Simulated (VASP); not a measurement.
Cs (bcc): the cohesive energy from VASP (plane waves, PAW) at several levels of theory. Atoms are spin-polarised in a large box without symmetry, with the spin fixed by Hund's rule, and may not be in the lowest state of each functional; no zero-point energy is added.

```
level   cohesive energy (eV/atom)  error against measurement
------  -------------------------  -------------------------
PBE                          0.69                    -14.2 %
PBEsol                       0.76                     -5.8 %
r2SCAN                       0.65                    -19.5 %
```

Measured: 0.81 eV/atom at 0 K (as given by Daniel Mejia-Rodriguez et al., Physical Review B (2018), arXiv:1807.09216; static lattice: zero-point vibration energy added).

The cell of the PBE run:

```yaml
crystal:
  lattice:
    - [-3.08075, 3.08075, 3.08075]
    - [3.08075, -3.08075, 3.08075]
    - [3.08075, 3.08075, -3.08075]
  atoms:
    - { symbol: Cs, position: [0.00000, 0.00000, 0.00000] }
```

Only levels that ran to the end are used. Left out are those held back, those with too coarse a band path, GW runs whose mesh misses a band edge, hybrids' fits of cells that aren't cubic and levels without matching references; a question may draw on a part of the rest.

The compound is Cs in the bcc structure.
